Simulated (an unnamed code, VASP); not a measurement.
# Cross-check of CdTe between VASP and the unnamed code, part 2 of 2

Aim: how closely do two programs agree when they are given the same cell, functional and k mesh?  The structure shown is the end of the VASP relaxation below.

VASP 6.6.1 and the unnamed code.

So far: The starting structure; VASP: relaxation, PBE.

## (3) the unnamed code: single point, PBE

Level of this step: the unnamed code beside VASP: Kohn-Sham DFT, plane waves, PBE (unnamed code).

The unnamed code runs on its default PAW (the set named soft_2) files.

The same cell, functional, mesh and smearing now go to the unnamed code, which takes its cutoff from its data sets.

Input file input.yaml:

```yaml
crystal:
  lattice:
    - [9.06510893, 0.0, 0.0]
    - [-4.53255447, 7.85061463, 0.0]
    - [0.0, 0.0, 23.30321903]
  atoms:
    - { symbol: Te, position: [0.5, 0.0, 0.35317009] }
    - { symbol: Te, position: [0.5, 0.5, 0.35317009] }
    - { symbol: Te, position: [0.0, 0.0, 0.35317009] }
    - { symbol: Te, position: [0.0, 0.5, 0.35317009] }
    - { symbol: Te, position: [0.66666667, 0.83333333, 0.52744467] }
    - { symbol: Te, position: [0.66666667, 0.33333333, 0.52744467] }
    - { symbol: Te, position: [0.16666667, 0.83333333, 0.52744467] }
    - { symbol: Te, position: [0.16666667, 0.33333333, 0.52744467] }
    - { symbol: Cd, position: [0.16666667, 0.83333333, 0.39287292] }
    - { symbol: Cd, position: [0.16666667, 0.33333333, 0.39287292] }
    - { symbol: Cd, position: [0.66666667, 0.83333333, 0.39287292] }
    - { symbol: Cd, position: [0.66666667, 0.33333333, 0.39287292] }
    - { symbol: Cd, position: [0.33333333, 0.66666667, 0.55948843] }
    - { symbol: Cd, position: [0.33333333, 0.16666667, 0.55948843] }
    - { symbol: Cd, position: [0.83333333, 0.66666667, 0.55948843] }
    - { symbol: Cd, position: [0.83333333, 0.16666667, 0.55948843] }
hamiltonian:
  xc: pbe
  pseudopotentials: { kind: paw }
kpoints:
  mp_grid: { grid: [2, 2, 1] }
scf:
  occupations: { method: gaussian, width: 0.05 }
  n_extra_bands: 8
efield:
  axis: 3
  dipole_correction: true
  ramp_width: 0.04
output:
  forces: true
  eigenvalues: true
  write_density: true
  write_potential: true
  elf: true
  volumetric_format: npy
```

Started as:

```console
> dft run input.yaml --threads 4 --pin off --max-ram 9216MiB --backend cpu --events-out ev --progress --plain --runs-dir out
```

Numbers of over 12 decimals in the logs are rounded to 6 here.

Log:

```text
scf.n_extra_bands = 8 over 144 filled bands (N_el = 288.0): the run solves 152 bands
Engine: dft, aarch64-unknown-linux-gnu
Pseudopotentials: kind: paw
Pseudopotential: Te, paw, valence charge 16, recommended cutoff 420 eV (normal), Te.paw
Pseudopotential: Cd, paw, valence charge 20, recommended cutoff 420 eV (normal), Cd.paw
Functional definition: PBE
  parameter kappa = 0.804
  parameter beta = 0.066725
  exchange = pbe_x(kappa = kappa, mu = beta*pi^2/3)
  correlation = pbe_c(beta = beta)
Crystal: 16 atoms, lattice volume = 1658.413 Å³
Basis set: ecut = 420 eV, 32357 PW (Γ), exchange–correlation on 128×128×320 points (8 copies of the dense FFT grid, shifted against one another)
Bands: 152, of which v1, the nominal top of the filled ones, is band 144 counted from 1 (143 counted from 0)
Symmetry: 24 space group operations
Space group: P3m1 (ITA 156), of the structure as read, at distance tolerance 1.2e-4 Å
k-points: 2 of 4
Non-local potential: Te, projectors of the file, l = 0: 2, l = 1: 2, l = 2: 2, l = 3: 2
Non-local potential: Cd, projectors of the file, l = 0: 3, l = 1: 2, l = 2: 2, l = 3: 1
PAW form: soft (Blöchl's): semilocal exchange-correlation on the pseudo side does not see the compensation charge
PAW one-centre angular grid: Te, 590 points (default); XC on 64 Gauss nodes
PAW one-centre angular grid: Cd, 590 points (default); XC on 64 Gauss nodes
Initial density: superposition of atomic densities (neutral atoms: chi_scale 0, normalization atom), corrected by the library's trained network
Initial wavefunctions: pseudopotential atomic-orbital guess
Functional: x = pbe(κ = 0.804, μ = 0.219515), c = pbe(β = 0.066725)
SCF iter   1: F=—  HF=-121878.479645 eV  |F-HF|=—  |Δ(HF+E_count)|=         —  Δρ=1.29e-3  dr2=4.26e-1  ethr=1.77e-3  p=0.851 e·Å  D=9.28e-2 V/Å  ΔV_dip=-2.16 eV  dr2_dipole=1.38e-1  V_vac-E_F(+/−)=3.10/5.26 eV  ⟨swp⟩=7.5  Hψ=1325  notcnv=0
efield: sawtooth ramp at fractional position 0.9363 (placed from the atoms, in the widest stretch of the axis that holds none; the zero of the levels goes with the place), width 0.0400; the density the first Hamiltonian is built on has a dipole p = 0.851 e·Å; the dipole correction subtracts the counter field D = 9.28e-2 V/Å, which shifts the + side's vacuum level by -2.16 eV against the − side's; the planar-averaged density in the ramp window peaks in size at 4.7e-6 e/Å³
preconditioner: auto → Resta (q_TF=auto, 2.038 Å⁻¹)  ε∞=2.6  [insulator: Δε(μ)=0.423 eV  Ē_g=8.616 eV  σ=0.050 eV  W_gap=1.00  n_scr=212 (ndim 8)  ℏωp=10.9 eV  f_vac=0.651  D(μ)=0.00/eV (n_scr^D=0)  ε∞_Penn≈2.6  vacuum switching on, ρ_ref=5.4e-3 e/Å³]
SCF iter   2: F=—  HF=-121878.483674 eV  |F-HF|=—  |Δ(HF+E_count)|=   4.03e-3  Δρ=2.15e-3  dr2=1.19e0  ethr=1.48e-4  p=1.189 e·Å  D=1.30e-1 V/Å  ΔV_dip=-3.02 eV  dr2_dipole=4.30e-1  V_vac-E_F(+/−)=2.53/5.55 eV  ⟨swp⟩=2.5  Hψ=435  notcnv=1  defer=7
preconditioner: auto → LDOS  [metal: Δε(μ)=0.000 eV  Ē_g=8.432 eV  σ=0.050 eV  W_gap=0.00  n_scr=212 (ndim 8)  ℏωp=10.9 eV  f_vac=0.651  D(μ)=11.30/eV (n_scr^D=38)  β→1.0]
SCF iter   3: F=—  HF=-121878.408921 eV  |F-HF|=—  |Δ(HF+E_count)|=   7.48e-2  Δρ=9.67e-4  dr2=1.61e-1  ethr=1.48e-4  p=0.994 e·Å  D=1.08e-1 V/Å  ΔV_dip=-2.53 eV  dr2_dipole=5.40e-2  V_vac-E_F(+/−)=2.88/5.41 eV  ⟨swp⟩=2.5  Hψ=355  notcnv=0  defer=7
SCF iter   4: F=—  HF=-121878.394606 eV  |F-HF|=—  |Δ(HF+E_count)|=   1.43e-2  Δρ=5.51e-4  dr2=5.63e-2  ethr=5.60e-5  p=1.029 e·Å  D=1.12e-1 V/Å  ΔV_dip=-2.62 eV  dr2_dipole=1.46e-2  V_vac-E_F(+/−)=2.79/5.41 eV  ⟨swp⟩=2.0  Hψ=409  notcnv=0  defer=7
SCF iter   5: F=—  HF=-121878.388285 eV  |F-HF|=—  |Δ(HF+E_count)|=   6.32e-3  Δρ=1.26e-4  dr2=2.02e-3  ethr=1.96e-5  p=1.054 e·Å  D=1.15e-1 V/Å  ΔV_dip=-2.68 eV  dr2_dipole=5.76e-4  V_vac-E_F(+/−)=2.77/5.45 eV  ⟨swp⟩=2.0  Hψ=338  notcnv=0  defer=7
SCF iter   6: F=—  HF=-121878.388302 eV  |F-HF|=—  |Δ(HF+E_count)|=   1.71e-5  Δρ=8.38e-5  dr2=1.60e-3  ethr=7.01e-7  p=1.062 e·Å  D=1.16e-1 V/Å  ΔV_dip=-2.70 eV  dr2_dipole=5.10e-4  V_vac-E_F(+/−)=2.76/5.46 eV  ⟨swp⟩=2.0  Hψ=432  notcnv=0  defer=7
SCF iter   7: F=—  HF=-121878.388261 eV  |F-HF|=—  |Δ(HF+E_count)|=   4.18e-5  Δρ=1.89e-5  dr2=1.23e-5  ethr=5.55e-7  p=1.058 e·Å  D=1.15e-1 V/Å  ΔV_dip=-2.69 eV  dr2_dipole=1.04e-8  V_vac-E_F(+/−)=2.76/5.46 eV  ⟨swp⟩=2.0  Hψ=302  notcnv=0  defer=7
SCF iter   8: F=—  HF=-121878.388861 eV  |F-HF|=—  |Δ(HF+E_count)|=   6.00e-4  Δρ=9.31e-6  dr2=3.74e-6  ethr=4.27e-9  p=1.058 e·Å  D=1.15e-1 V/Å  ΔV_dip=-2.69 eV  dr2_dipole=1.57e-7  V_vac-E_F(+/−)=2.77/5.45 eV  ⟨swp⟩=3.0  Hψ=456  notcnv=0  defer=7
SCF iter   9: F=—  HF=-121878.388862 eV  |F-HF|=—  |Δ(HF+E_count)|=   1.09e-6  Δρ=3.87e-6  dr2=1.71e-6  ethr=1.30e-9  p=1.057 e·Å  D=1.15e-1 V/Å  ΔV_dip=-2.69 eV  dr2_dipole=2.59e-7  V_vac-E_F(+/−)=2.77/5.45 eV  ⟨swp⟩=2.0  Hψ=344  notcnv=0  defer=7
SCF iter  10: F=-121878.388862 eV  HF=-121878.388862 eV  |F-HF|=8.40e-9  |Δ(HF+E_count)|=   1.40e-7  Δρ=8.01e-7  dr2=3.38e-8  ethr=3.47e-11  p=1.057 e·Å  D=1.15e-1 V/Å  ΔV_dip=-2.69 eV  dr2_dipole=4.14e-9  V_vac-E_F(+/−)=2.77/5.45 eV  ⟨swp⟩=16.5  Hψ=2457  notcnv=0
SCF 1 converged in 10 iterations: F = -121878.388862 eV  dr2 = 3.38e-8
  greatest PAW one-centre occupation: 1.000 electrons in one spin orbital (limit 2), on the Cd atom at site 15 (counted from 0), in its partial waves of l = 0
WARN: The output density's exchange-correlation potential varies sharply where the density is thin. Do not read a vacuum level from v_tot or v_xc, or from such a field of the output density. On a cell that repeats whose density bears no net charge and no dipole along the vacuum's axis use v_es (v_loc + v_h of the components); under efield.dipole_correction with no amplitude use v_es + v_field, which holds any externa [...]
SCF converged after 10 iterations
Free energy (F): -121878.388862 eV
Harris-Foulkes:  -121878.388862 eV  (|F-HF|=8.40e-9)
Internal energy: -121878.376798 eV  (E = F + TS)
E sigma→0 (E₀):  -121878.382830 eV
Entropy (-TS):   -0.012065 eV (-0.754 meV/atom)
Fermi energy:    -0.077351 eV
Dipole field:    D = 0.115375 V/Å  (p = 1.057412 e·Å, saw-weighted, corrected)
Work function:   Φ+ = 2.7660 eV   Φ− = 5.4546 eV
Levels:          The Fermi level and band energies are counted from a zero that moves with the ramp; work functions are not
--- Per-component energies (eV) ---
  E_band       = -8694.119815
  E_kinetic    = 5483.255128
  E_local      = -240062.475333  (includes V_loc(G=0)·N_el)
  E_nonlocal   = -2216.615972
  E_hartree    = 119034.027542
  E_xc         = -2405.670615
  E_vxc        = -2602.177717  (∫ρ·V_xc dr)
  E_paw        = -69964.685976  (= ΣΔE_a)
  E_vpaw       = -7361.246487  (= ΣTr[D̂ρ^β])
  E_aug_tail   = -0.001410  (compensation charges beyond the density's cutoff)
  E_efield     = 0.061000  (sawtooth field / dipole correction)
  E_vefield    = -2.903842  (∫n·V_field dr)
  E_ewald      = 68253.728838
  E_smearing   = -0.012065  (= −TS)
  E_closure    = 0.000000  (closes the sum)
  Σ components = -121878.388862   (vs F -121878.388862, Δ=0.00e0)
--- Forces (eV/Å), atoms counted from 1 ---
  atom   1  Te     0.00000000     0.00000000     0.15171195
  atom   2  Te     0.00000000     0.00000000     0.15171195
  atom   3  Te     0.00000000     0.00000000     0.15171195
  atom   4  Te     0.00000000     0.00000000     0.15171195
  atom   5  Te     0.00000000    -0.00000000     0.02767704
  atom   6  Te     0.00000000    -0.00000000     0.02767704
  atom   7  Te     0.00000000    -0.00000000     0.02767704
  atom   8  Te     0.00000000    -0.00000000     0.02767704
  atom   9  Cd    -0.00000000     0.00000000    -0.18010092
  atom  10  Cd    -0.00000000     0.00000000    -0.18010092
  atom  11  Cd     0.00000000     0.00000000    -0.18010092
  atom  12  Cd     0.00000000     0.00000000    -0.18010092
  atom  13  Cd    -0.00000000     0.00000000     0.00071540
  atom  14  Cd    -0.00000000     0.00000000     0.00071540
  atom  15  Cd    -0.00000000     0.00000000     0.00071540
  atom  16  Cd    -0.00000000     0.00000000     0.00071540
  max |Σ_I F_I| component: 1.39e-5 eV/Å
--- Band table (eV) ---
  k-point 0: bands = [... 140 lower, -1.0784, -1.0784, -0.1202, -0.1202, -0.0507, 0.4669, 0.4669, 0.4669, ... 4 higher]
  k-point 1: bands = [... 140 lower, -0.9010, -0.9010, -0.6995, -0.6995, 0.6300, 0.6300, 0.6832, 0.6832, ... 4 higher]
```

Run time: 18 s. Hardware: 4 threads of Arm Neoverse V1, shared host; peak memory 2.7 GiB; 64 s of CPU time.

## (4) Comparison

Known differences besides the PAW data sets themselves: the data sets hold 288 valence electrons in the unnamed code (default PAW (the set named soft_2) files) and 144 in VASP; the cutoff is 420 eV in the unnamed code and 400 eV in VASP (PREC = Normal, projectors in real space); VASP leaves aspherical gradient terms in its spheres out (LASPH is not set), the unnamed code keeps them. Total energies have different zeros and are not compared.

Forces on 10 of the 16 atoms, picked by the larger force of the two programs (eV/Å; atoms numbered as in POSCAR):

```tsv
atom	unnamed code x, y, z	VASP x, y, z
Te1	0.000, 0.000, 0.152	0.000, 0.000, 0.144
Te2	0.000, 0.000, 0.152	0.000, 0.000, 0.144
Te3	0.000, 0.000, 0.152	0.000, 0.000, 0.144
Te4	0.000, 0.000, 0.152	0.000, 0.000, 0.144
Te7	0.000, 0.000, 0.028	0.000, 0.000, 0.021
Te8	0.000, 0.000, 0.028	0.000, 0.000, 0.021
Cd9	0.000, 0.000, -0.180	0.000, 0.000, -0.176
Cd10	0.000, 0.000, -0.180	0.000, 0.000, -0.176
Cd11	0.000, 0.000, -0.180	0.000, 0.000, -0.176
Cd12	0.000, 0.000, -0.180	0.000, 0.000, -0.176
```

The forces differ by 4.1 meV/Å r.m.s., which is 6.2 % of the r.m.s. force of 0.07 eV/Å (both taken over all components, held atoms included).

## (5) Results

```yaml
r_m_s_force_difference_single_point_pbe: 4.1 meV/Å
```

The r.m.s. force difference is 4.1 meV/Å (single point, PBE), within the 12 meV/Å picked in this series as the mark of a large difference. How closely two codes agree says nothing of how well the functional describes the real material.

[Lines on the potential files, build, host, timing and source positions are cut from VASP's logs without a mark.]

[Logs are printed without paths, hosts, clocks, repeated set-up lines and the standing remarks that a program may print on its own settings, such as how far it seeks lower states.]

[Hosts, paths, dates, database ids (printed as entryN), source tags and the programs' standing remarks are cut or masked in the printed files.]
